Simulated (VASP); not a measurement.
# Gap of GaCuSe2, level by level, part 2 of 2

How far up the ladder of functionals must one climb to get the gap of GaCuSe2 right? The start is a cell from a database of measured crystal structures.

VASP 6.6.1, plane waves and PAW; the level of theory is named at each step.

So far, least gap on mesh and path (eV): step 2 (bands, level LDA) 0.121; step 3 (bands, level PBEsol) 0.178; step 4 (bands, level PBE) 0.250; step 5 (bands, level r2SCAN) 0.630.

### Step 6. Bands with TB-mBJ

This step: TB-mBJ; plane waves and PAW (Ga_d, Cu, Se) (VASP 6.6.1).

TB-mBJ is a local potential fitted to gaps: it costs far less than a hybrid but gives no energy.

File INCAR:

```
SYSTEM = GaCuSe2
PREC = Accurate
ENCUT = 400
EDIFF = 1E-06
NELM = 150
ISMEAR = 0
SIGMA = 0.02
LREAL = .FALSE.
ALGO = Normal
METAGGA = MBJ
LASPH = .TRUE.
NBANDS = 56
LORBIT = 11
LWAVE = .FALSE.
LCHARG = .FALSE.
KPAR = 8
```

File POSCAR:

```
GaCuSe2
1.0
   -2.8095500000      2.8095500000      5.5130000000
    2.8095500000     -2.8095500000      5.5130000000
    2.8095500000      2.8095500000     -5.5130000000
Ga Cu Se
2 2 4
Direct
    0.5000000000      0.5000000000      0.0000000000
    0.2500000000      0.7500000000      0.5000000000
    0.0000000000      0.0000000000      0.0000000000
    0.7500000000      0.2500000000      0.5000000000
    0.3750000000      0.3756200000      0.5006200000
    0.6243800000      0.1250000000      0.9993800000
    0.8750000000      0.8743800000      0.4993800000
    0.1256200000      0.6250000000      0.0006200000
```

File KPOINTS:

```
Automatic mesh
0
Gamma
4 4 4
0 0 0
```

File KPOINTS_OPT:

```
Line mode
12
Line-mode
Reciprocal
  0.00000000   0.00000000   0.00000000 GAMMA
  0.00000000   0.00000000   0.50000000 X

  0.00000000   0.00000000   0.50000000 X
 -0.12985765   0.12985765   0.50000000 Y

 -0.12985765   0.12985765   0.50000000 Y
 -0.31492883   0.31492883   0.31492883 S

 -0.31492883   0.31492883   0.31492883 S
  0.00000000   0.00000000   0.00000000 GAMMA

  0.00000000   0.00000000   0.00000000 GAMMA
  0.50000000   0.50000000  -0.50000000 Z

  0.50000000   0.50000000  -0.50000000 Z
  0.31492883   0.68507117  -0.31492883 S1

  0.31492883   0.68507117  -0.31492883 S1
  0.00000000   0.50000000   0.00000000 N

  0.00000000   0.50000000   0.00000000 N
  0.25000000   0.25000000   0.25000000 P

  0.25000000   0.25000000   0.25000000 P
  0.50000000   0.50000000  -0.12985765 Y1

  0.50000000   0.50000000  -0.12985765 Y1
  0.50000000   0.50000000  -0.50000000 Z

  0.00000000   0.00000000   0.50000000 X
  0.25000000   0.25000000   0.25000000 P
```

The projector-augmented-wave data sets are Ga_d, Cu and Se (PBE family, release 64).

The run is started by

```console
$ mpirun -np 8 vasp_std
```

Wall time 2.4 min (8 MPI ranks of Intel Xeon 6975P-C (Granite Rapids), shared host); peak memory 3.7 GiB.

This functional is a potential without an energy, so its energies, forces and stress mean nothing and are not read.

Electronic bands along the path, in eV, zero at the valence-band top; v1 is the highest filled band, c1 the lowest empty one:

| point | v4 | v3 | v2 | v1 | c1 | c2 | c3 | c4 |
| --- | --- | --- | --- | --- | --- | --- | --- | --- |
| Γ | -1.13 | -0.11 | -0.11 | 0.00 | 1.13 | 2.48 | 2.71 | 4.34 |
| 0.45 of the way | -1.01 | -0.90 | -0.40 | -0.21 | 2.14 | 2.70 | 3.70 | 4.18 |
| X | -0.62 | -0.62 | -0.37 | -0.37 | 1.78 | 1.78 | 3.97 | 3.97 |
| 0.45 of the way | -0.63 | -0.63 | -0.41 | -0.41 | 1.83 | 1.83 | 4.09 | 4.09 |
| Y | -0.66 | -0.66 | -0.51 | -0.51 | 2.01 | 2.01 | 4.36 | 4.36 |
| 0.45 of the way | -0.90 | -0.78 | -0.57 | -0.49 | 2.33 | 2.46 | 3.48 | 4.09 |
| S | -1.09 | -0.90 | -0.57 | -0.41 | 2.38 | 2.84 | 3.05 | 3.91 |
| 0.45 of the way | -1.09 | -0.76 | -0.61 | -0.32 | 2.40 | 3.14 | 3.58 | 3.91 |
| Γ | -1.13 | -0.11 | -0.11 | 0.00 | 1.13 | 2.48 | 2.71 | 4.34 |
| 0.55 of the way | -1.10 | -0.59 | -0.45 | -0.45 | 2.17 | 2.47 | 2.98 | 3.18 |
| Z | -0.89 | -0.89 | -0.71 | -0.71 | 2.26 | 2.26 | 2.50 | 2.50 |
| 0.45 of the way | -0.94 | -0.81 | -0.72 | -0.61 | 2.26 | 2.46 | 2.68 | 2.89 |
| S1 | -1.09 | -0.90 | -0.57 | -0.41 | 2.38 | 2.84 | 3.05 | 3.91 |
| 0.45 of the way | -1.07 | -0.90 | -0.70 | -0.34 | 2.47 | 2.91 | 3.29 | 4.21 |
| N | -1.01 | -0.92 | -0.83 | -0.39 | 2.59 | 2.97 | 3.69 | 4.64 |
| 0.45 of the way | -0.88 | -0.85 | -0.59 | -0.50 | 2.22 | 2.66 | 3.76 | 4.44 |
| P | -0.66 | -0.66 | -0.48 | -0.48 | 2.09 | 2.10 | 3.76 | 3.77 |
| 0.55 of the way | -0.68 | -0.64 | -0.47 | -0.44 | 1.83 | 2.10 | 4.03 | 4.04 |
| Y1 | -0.66 | -0.66 | -0.52 | -0.51 | 2.01 | 2.02 | 4.35 | 4.36 |
| 0.55 of the way | -0.77 | -0.77 | -0.70 | -0.69 | 2.40 | 2.40 | 3.01 | 3.01 |
| Z | -0.89 | -0.89 | -0.71 | -0.71 | 2.26 | 2.26 | 2.50 | 2.50 |
| jump to X | -0.62 | -0.62 | -0.37 | -0.37 | 1.78 | 1.78 | 3.97 | 3.97 |
| 0.45 of the way | -0.64 | -0.63 | -0.43 | -0.43 | 1.91 | 1.91 | 3.90 | 3.90 |
| P | -0.66 | -0.66 | -0.48 | -0.48 | 2.09 | 2.10 | 3.76 | 3.77 |

Of the projections kept (Ga, Cu, Se), the largest for each band there; the rest of the weight can lie on other orbitals:

| point | v4 | v3 | v2 | v1 | c1 | c2 | c3 | c4 |
| --- | --- | --- | --- | --- | --- | --- | --- | --- |
| Γ | Cu 0.95 | Cu 0.65 | Cu 0.66 | Cu 0.66 | Se 0.51 | Ga 0.34 | Se 0.40 | Ga 0.54 |
| X | Cu 0.80 | Cu 0.80 | Cu 0.75 | Cu 0.75 | Ga 0.43 | Ga 0.43 | Se 0.36 | Se 0.36 |
| Y | Cu 0.80 | Cu 0.80 | Cu 0.78 | Cu 0.78 | Se 0.46 | Se 0.46 | Se 0.42 | Se 0.42 |
| S | Cu 0.90 | Cu 0.89 | Cu 0.78 | Cu 0.76 | Ga 0.45 | Se 0.51 | Se 0.45 | Se 0.46 |
| Γ | Cu 0.95 | Cu 0.65 | Cu 0.66 | Cu 0.66 | Se 0.51 | Ga 0.34 | Se 0.40 | Ga 0.54 |
| Z | Cu 0.89 | Cu 0.89 | Cu 0.82 | Cu 0.82 | Ga 0.42 | Ga 0.42 | Ga 0.36 | Ga 0.36 |

The gap is 1.13 eV, direct at Γ. Against LDA that is +1.01 eV; this run took 2.0 times the core time. The gap lies -0.57 eV from the measured 1.70 eV.

### Step 7. Bands with BLYP

This step: BLYP; plane waves and PAW (Ga_d, Cu, Se) (VASP 6.6.1).

BLYP comes from molecular chemistry and underbinds dense solids.

File INCAR:

```
SYSTEM = GaCuSe2
PREC = Accurate
ENCUT = 400
EDIFF = 1E-06
NELM = 100
ISMEAR = 0
SIGMA = 0.02
LREAL = .FALSE.
ALGO = Normal
GGA = B5
ALDAX = 1
AGGAX = 1
AGGAC = 1
ALDAC = 0
NBANDS = 56
LASPH = .TRUE.
LORBIT = 11
LWAVE = .FALSE.
LCHARG = .FALSE.
KPAR = 8
```

POSCAR is that of step 6.

KPOINTS is that of step 6.

KPOINTS_OPT is that of step 6.

The run is started by

```console
$ mpirun -np 8 vasp_std
```

Elapsed: 91 s, on 8 MPI ranks; peak memory 3.4 GiB.

At this level the cell is under a pressure of 6.9 GPa, so at these settings it is away from equilibrium.

The electronic bands at the labelled points (eV, zero at the valence-band top; v1 is the highest filled band, c1 the lowest empty one):

| point | v4 | v3 | v2 | v1 | c1 | c2 | c3 | c4 |
| --- | --- | --- | --- | --- | --- | --- | --- | --- |
| Γ | -1.55 | -0.13 | -0.13 | 0.00 | 0.24 | 2.08 | 2.31 | 4.05 |
| 0.45 of the way | -1.34 | -1.26 | -0.56 | -0.26 | 1.61 | 2.29 | 3.31 | 3.71 |
| X | -0.83 | -0.83 | -0.50 | -0.50 | 1.20 | 1.20 | 3.38 | 3.38 |
| 0.45 of the way | -0.84 | -0.84 | -0.55 | -0.55 | 1.26 | 1.26 | 3.52 | 3.52 |
| Y | -0.86 | -0.86 | -0.69 | -0.69 | 1.47 | 1.47 | 3.88 | 3.88 |
| 0.45 of the way | -1.19 | -1.05 | -0.76 | -0.65 | 1.89 | 1.97 | 3.12 | 3.76 |
| S | -1.43 | -1.21 | -0.74 | -0.56 | 1.99 | 2.39 | 2.64 | 3.57 |
| 0.45 of the way | -1.43 | -1.08 | -0.77 | -0.46 | 1.95 | 2.75 | 3.17 | 3.60 |
| Γ | -1.55 | -0.13 | -0.13 | 0.00 | 0.24 | 2.08 | 2.31 | 4.05 |
| 0.55 of the way | -1.44 | -0.95 | -0.57 | -0.57 | 1.71 | 2.09 | 2.56 | 2.85 |
| Z | -1.22 | -1.22 | -0.91 | -0.91 | 1.90 | 1.90 | 2.13 | 2.13 |
| 0.45 of the way | -1.30 | -1.06 | -0.97 | -0.81 | 1.90 | 2.09 | 2.29 | 2.54 |
| S1 | -1.43 | -1.21 | -0.74 | -0.56 | 1.99 | 2.39 | 2.64 | 3.57 |
| 0.45 of the way | -1.40 | -1.20 | -0.92 | -0.47 | 2.05 | 2.49 | 2.90 | 3.81 |
| N | -1.35 | -1.22 | -1.10 | -0.55 | 2.16 | 2.58 | 3.34 | 4.20 |
| 0.45 of the way | -1.18 | -1.10 | -0.81 | -0.71 | 1.77 | 2.22 | 3.28 | 3.99 |
| P | -0.85 | -0.85 | -0.69 | -0.69 | 1.62 | 1.62 | 3.12 | 3.12 |
| 0.55 of the way | -0.90 | -0.84 | -0.64 | -0.61 | 1.27 | 1.59 | 3.44 | 3.46 |
| Y1 | -0.86 | -0.86 | -0.69 | -0.69 | 1.47 | 1.47 | 3.88 | 3.88 |
| 0.55 of the way | -1.03 | -1.03 | -0.93 | -0.93 | 2.02 | 2.02 | 2.64 | 2.64 |
| Z | -1.22 | -1.22 | -0.91 | -0.91 | 1.90 | 1.90 | 2.13 | 2.13 |
| jump to X | -0.83 | -0.83 | -0.50 | -0.50 | 1.20 | 1.20 | 3.38 | 3.38 |
| 0.45 of the way | -0.84 | -0.84 | -0.59 | -0.59 | 1.37 | 1.37 | 3.29 | 3.29 |
| P | -0.85 | -0.85 | -0.69 | -0.69 | 1.62 | 1.62 | 3.12 | 3.12 |

Of the projections kept (Ga, Cu, Se), the largest for each band there; the rest of the weight can lie on other orbitals:

| point | v4 | v3 | v2 | v1 | c1 | c2 | c3 | c4 |
| --- | --- | --- | --- | --- | --- | --- | --- | --- |
| Γ | Cu 0.93 | Cu 0.54 | Cu 0.54 | Cu 0.55 | Se 0.48 | Ga 0.39 | Se 0.40 | Ga 0.63 |
| X | Cu 0.70 | Cu 0.70 | Cu 0.65 | Cu 0.65 | Ga 0.42 | Ga 0.42 | Cu 0.34 | Cu 0.34 |
| Y | Cu 0.71 | Cu 0.71 | Cu 0.69 | Cu 0.69 | Se 0.46 | Se 0.46 | Se 0.39 | Se 0.39 |
| S | Cu 0.86 | Cu 0.83 | Cu 0.68 | Cu 0.67 | Ga 0.44 | Se 0.51 | Ga 0.45 | Se 0.41 |
| Γ | Cu 0.93 | Cu 0.54 | Cu 0.54 | Cu 0.55 | Se 0.48 | Ga 0.39 | Se 0.40 | Ga 0.63 |
| Z | Cu 0.75 | Cu 0.75 | Cu 0.75 | Cu 0.75 | Ga 0.41 | Ga 0.41 | Ga 0.41 | Ga 0.41 |

The gap is 0.24 eV, direct at Γ. Against LDA that is +0.12 eV; this run took 1.3 times the core time. The gap lies -1.46 eV from the measured 1.70 eV.

### Step 8. Bands with TPSS

This step: TPSS; plane waves and PAW (Ga_d, Cu, Se) (VASP 6.6.1).

TPSS is an older meta-GGA.

Changes to INCAR since step 7:

```diff
@@ -9,9 +9,5 @@
 ALGO = Normal
-GGA = B5
-ALDAX = 1
-AGGAX = 1
-AGGAC = 1
-ALDAC = 0
+METAGGA = TPSS
+LASPH = .TRUE.
 NBANDS = 56
-LASPH = .TRUE.
 LORBIT = 11
```

POSCAR is that of step 7.

KPOINTS is that of step 7.

KPOINTS_OPT is that of step 7.

The run is started by

```console
$ mpirun -np 8 vasp_std
```

It took 3.9 min on 8 MPI ranks; peak memory 3.6 GiB.

Electronic bands along the path, in eV, zero at the valence-band top; v1 is the highest filled band, c1 the lowest empty one:

| point | v4 | v3 | v2 | v1 | c1 | c2 | c3 | c4 |
| --- | --- | --- | --- | --- | --- | --- | --- | --- |
| Γ | -1.51 | -0.13 | -0.13 | 0.00 | 0.37 | 1.95 | 2.35 | 4.12 |
| 0.45 of the way | -1.31 | -1.21 | -0.56 | -0.26 | 1.74 | 2.30 | 3.34 | 3.74 |
| X | -0.81 | -0.81 | -0.50 | -0.50 | 1.30 | 1.30 | 3.47 | 3.47 |
| 0.45 of the way | -0.82 | -0.82 | -0.55 | -0.55 | 1.36 | 1.36 | 3.62 | 3.62 |
| Y | -0.85 | -0.85 | -0.69 | -0.69 | 1.58 | 1.58 | 3.99 | 3.99 |
| 0.45 of the way | -1.17 | -1.03 | -0.74 | -0.65 | 2.00 | 2.09 | 3.07 | 3.75 |
| S | -1.40 | -1.18 | -0.73 | -0.55 | 2.06 | 2.53 | 2.60 | 3.54 |
| 0.45 of the way | -1.41 | -1.05 | -0.76 | -0.46 | 2.08 | 2.86 | 3.15 | 3.51 |
| Γ | -1.51 | -0.13 | -0.13 | 0.00 | 0.37 | 1.95 | 2.35 | 4.12 |
| 0.55 of the way | -1.43 | -0.90 | -0.57 | -0.57 | 1.83 | 2.08 | 2.53 | 2.76 |
| Z | -1.22 | -1.22 | -0.91 | -0.91 | 1.94 | 1.94 | 2.01 | 2.01 |
| 0.45 of the way | -1.26 | -1.05 | -0.95 | -0.80 | 1.90 | 2.17 | 2.23 | 2.44 |
| S1 | -1.40 | -1.18 | -0.73 | -0.55 | 2.06 | 2.53 | 2.60 | 3.54 |
| 0.45 of the way | -1.37 | -1.18 | -0.91 | -0.47 | 2.16 | 2.61 | 2.86 | 3.83 |
| N | -1.33 | -1.21 | -1.09 | -0.55 | 2.31 | 2.69 | 3.33 | 4.27 |
| 0.45 of the way | -1.14 | -1.09 | -0.79 | -0.71 | 1.88 | 2.33 | 3.31 | 4.04 |
| P | -0.85 | -0.85 | -0.67 | -0.67 | 1.73 | 1.73 | 3.20 | 3.20 |
| 0.55 of the way | -0.88 | -0.83 | -0.63 | -0.60 | 1.37 | 1.70 | 3.54 | 3.55 |
| Y1 | -0.85 | -0.85 | -0.69 | -0.69 | 1.58 | 1.58 | 3.99 | 3.99 |
| 0.55 of the way | -1.01 | -1.01 | -0.92 | -0.92 | 2.09 | 2.09 | 2.56 | 2.56 |
| Z | -1.22 | -1.22 | -0.91 | -0.91 | 1.94 | 1.94 | 2.01 | 2.01 |
| jump to X | -0.81 | -0.81 | -0.50 | -0.50 | 1.30 | 1.30 | 3.47 | 3.47 |
| 0.45 of the way | -0.82 | -0.82 | -0.58 | -0.58 | 1.48 | 1.48 | 3.38 | 3.38 |
| P | -0.85 | -0.85 | -0.67 | -0.67 | 1.73 | 1.73 | 3.20 | 3.20 |

Of the projections kept (Ga, Cu, Se), the largest for each band there; the rest of the weight can lie on other orbitals:

| point | v4 | v3 | v2 | v1 | c1 | c2 | c3 | c4 |
| --- | --- | --- | --- | --- | --- | --- | --- | --- |
| Γ | Cu 0.94 | Cu 0.56 | Cu 0.56 | Cu 0.57 | Se 0.49 | Ga 0.36 | Se 0.38 | Ga 0.59 |
| X | Cu 0.72 | Cu 0.72 | Cu 0.67 | Cu 0.67 | Ga 0.42 | Ga 0.42 | Se 0.34 | Se 0.34 |
| Y | Cu 0.73 | Cu 0.73 | Cu 0.71 | Cu 0.71 | Se 0.45 | Se 0.45 | Se 0.39 | Se 0.39 |
| S | Cu 0.88 | Cu 0.85 | Cu 0.70 | Cu 0.69 | Ga 0.46 | Se 0.50 | Se 0.44 | Se 0.43 |
| Γ | Cu 0.94 | Cu 0.56 | Cu 0.56 | Cu 0.57 | Se 0.49 | Ga 0.36 | Se 0.38 | Ga 0.59 |
| Z | Cu 0.88 | Cu 0.88 | Cu 0.77 | Cu 0.77 | Ga 0.42 | Ga 0.42 | Ga 0.38 | Ga 0.38 |

The gap is 0.37 eV, direct at Γ. Against LDA that is +0.24 eV; this run took 3.3 times the core time. The gap lies -1.33 eV from the measured 1.70 eV.

### Step 9. Starting orbitals for the hybrid

This step: PBE; plane waves and PAW (Ga_d, Cu, Se) (VASP 6.6.1).

A hybrid converges badly from random orbitals, so a cheap semilocal run writes a WAVECAR on the same mesh first.

File INCAR:

```
SYSTEM = GaCuSe2
PREC = Accurate
ENCUT = 400
EDIFF = 1E-05
NELM = 100
ISMEAR = 0
SIGMA = 0.02
LREAL = .FALSE.
ALGO = Normal
GGA = PE
NBANDS = 44
LASPH = .TRUE.
LORBIT = 11
LWAVE = .TRUE.
LCHARG = .FALSE.
KPAR = 8
```

POSCAR is that of step 8.

KPOINTS is that of step 8.

The run is started by

```console
$ mpirun -np 8 vasp_std
```

The job ended after 13 s (8 MPI ranks; peak memory 2.8 GiB).

The gap is read on the k-mesh alone, so it is an upper bound where the band edges lie off the mesh. At this level the cell is under a pressure of 2.6 GPa, so at these settings it is away from equilibrium.

This step gave:

* electronic steps: 14
* bands: 44
* free energy (TOTEN): -31.02 eV
* Fermi energy: 4.132 eV
* pressure: 2.609 GPa
* gap on the k-mesh: 0.2483 eV
* least direct gap on the k-mesh: 0.2483 eV

Force by atom:

| atom | x (eV/Å) | y (eV/Å) | z (eV/Å) | size |
| --- | --- | --- | --- | --- |
| Ga1 | 0.000 | 0.000 | 0.000 | 0.000 |
| Ga2 | 0.000 | 0.000 | 0.000 | 0.000 |
| Cu3 | 0.000 | 0.000 | 0.000 | 0.000 |
| Cu4 | 0.000 | 0.000 | 0.000 | 0.000 |
| Se5 | -0.374 | 0.000 | 0.000 | 0.374 |
| Se6 | 0.000 | 0.374 | 0.000 | 0.374 |
| Se7 | 0.374 | 0.000 | 0.000 | 0.374 |
| Se8 | 0.000 | -0.374 | 0.000 | 0.374 |

### Step 10. Bands with HSE06

This step: HSE06; plane waves and PAW (Ga_d, Cu, Se) (VASP 6.6.1).

HSE06 mixes in a quarter of exact exchange at short range, at far higher cost; in semiconductors this cures much of the gap error, while metals seldom gain.

File INCAR:

```
SYSTEM = GaCuSe2
PREC = Accurate
ENCUT = 400
EDIFF = 1E-06
NELM = 100
ISMEAR = 0
SIGMA = 0.02
LREAL = .FALSE.
ALGO = Normal
LHFCALC = .TRUE.
AEXX = 0.25
GGA = PE
HFSCREEN = 0.2
LASPH = .TRUE.
NBANDS = 44
PRECFOCK = Fast
LORBIT = 11
LWAVE = .FALSE.
LCHARG = .FALSE.
KPAR = 8
```

POSCAR is that of step 9.

KPOINTS is that of step 9.

Changes to KPOINTS_OPT since step 8:

```diff
@@ -1,3 +1,3 @@
 Line mode
-12
+6
 Line-mode
```

The WAVECAR or CHGCAR of an earlier step is read.

The run is started by

```console
$ mpirun -np 8 vasp_std
```

The job ended after 81 min (8 MPI ranks).

The run was cut off at its time limit.

More ranks or a longer limit would be the way on.

### Step 11. Bands with HSEsol

This step: HSEsol; plane waves and PAW (Ga_d, Cu, Se) (VASP 6.6.1).

HSEsol is the screened hybrid built on PBEsol.

Changes to INCAR since step 10:

```diff
@@ -11,3 +11,3 @@
 AEXX = 0.25
-GGA = PE
+GGA = PS
 HFSCREEN = 0.2
```

POSCAR is that of step 10.

KPOINTS is that of step 10.

KPOINTS_OPT is that of step 10.

The run is started by

```console
$ mpirun -np 8 vasp_std
```

The job ended after 81 min (8 MPI ranks).

The run was cut off at its time limit.

More ranks or a longer limit would be the way on.

### Step 12. Bands with B3LYP

This step: B3LYP; plane waves and PAW (Ga_d, Cu, Se) (VASP 6.6.1).

B3LYP, with a fifth of exact exchange, was fitted to molecules.

Changes to INCAR since step 11:

```diff
@@ -10,5 +10,7 @@
 LHFCALC = .TRUE.
-AEXX = 0.25
-GGA = PS
-HFSCREEN = 0.2
+AEXX = 0.2
+GGA = B3
+AGGAX = 0.72
+AGGAC = 0.81
+ALDAC = 0.19
 LASPH = .TRUE.
@@ -16,2 +18,3 @@
 PRECFOCK = Fast
+HFRCUT = -1
 LORBIT = 11
```

POSCAR is that of step 11.

KPOINTS is that of step 11.

KPOINTS_OPT is that of step 11.

The run is started by

```console
$ mpirun -np 8 vasp_std
```

The job ended after 46 min (8 MPI ranks).

The run was cut off at its time limit.

More ranks or a longer limit would be the way on.

### Step 13. The ladder as a table

This step: ladder of functionals on one cell; plane waves and PAW (VASP 6.6.1).

Derived from the runs above.

A gap of 0 means none; cost is the wall time of each run, as given at its step, times its ranks, without the set-up around it. Results by level, by row:

| level | gap (eV) | least direct gap (eV) | pressure (GPa) | cost (core minutes) |
| --- | --- | --- | --- | --- |
| LDA | 0.121 | 0.121 | -2.92 | 9.47 |
| PBEsol | 0.178 | 0.178 | -0.77 | 10.1 |
| PBE | 0.25 | 0.25 | 2.8 | 10.1 |
| r2SCAN | 0.63 | 0.63 | 0.13 | 31.1 |
| TB-mBJ | 1.128 | 1.128 | - | 19.3 |
| BLYP | 0.243 | 0.243 | 6.94 | 12.1 |
| TPSS | 0.365 | 0.365 | 1.35 | 30.8 |

### Step 14. Summary of results

- gap, LDA: 0.121 eV
- gap, PBEsol: 0.178 eV
- gap, PBE: 0.250 eV
- gap, r2SCAN: 0.630 eV
- gap, TB-mBJ: 1.13 eV
- gap, BLYP: 0.243 eV
- gap, TPSS: 0.365 eV

For GaCuSe2 the functional decides between a gap of 0.121 eV (LDA) and 1.13 eV (TB-mBJ), while across these levels the cost spans a factor of 3.3. No level that was run brings the gap within 0.15 eV of experiment (a bound picked here). The measured gap holds spin-orbit coupling, which only the runs so named include; it raises a p-like valence top, so a match without it is partly luck. All levels use one geometry and one mesh, kept coarse to afford the hybrids, so no gap here is fully converged. Costs come from a shared host. Not obtained: HSE06, because the run hit its time limit. Not obtained: HSEsol, because the run hit its time limit. Not obtained: B3LYP, because the run hit its time limit. Spin-orbit coupling is left out; it would split some degenerate bands. These are single-particle gaps of a static lattice, without excitons or temperature.

Comparison with the measured values:

| quantity | measured | LDA | PBEsol | PBE | r2SCAN | TB-mBJ | BLYP | TPSS |
| --- | --- | --- | --- | --- | --- | --- | --- | --- |
| band gap (least gap) (eV) | 1.7 | 0.12 (-1.58 eV) | 0.18 (-1.52 eV) | 0.25 (-1.45 eV) | 0.63 (-1.07 eV) | 1.13 (-0.57 eV) | 0.24 (-1.46 eV) | 0.37 (-1.33 eV) |

Measured values from pmc:6251020 (2018).

Verdict: For the band gap, of the levels listed nearest comes TB-mBJ (-0.57 eV, a clear miss) and farthest LDA (-1.58 eV, a clear miss). Zero-point and thermal motion shift the measured gap. No cell relaxation is part of this session.

[Lines on the potential files, build, host, timing and source positions are cut from VASP's logs without a mark.]

[Logs are printed without paths, hosts, clocks, repeated set-up lines and the standing remarks that a program may print on its own settings, such as how far it seeks lower states.]

[Hosts, paths, dates, database ids (printed as entryN), source tags and the programs' standing remarks are cut or masked in the printed files.]

[A measured line is paired with the nearest computed mode of its activity, which favours agreement.]

[In band tables of VASP the shares of atoms and orbitals are scaled to a sum of 1 inside the atoms' spheres.]
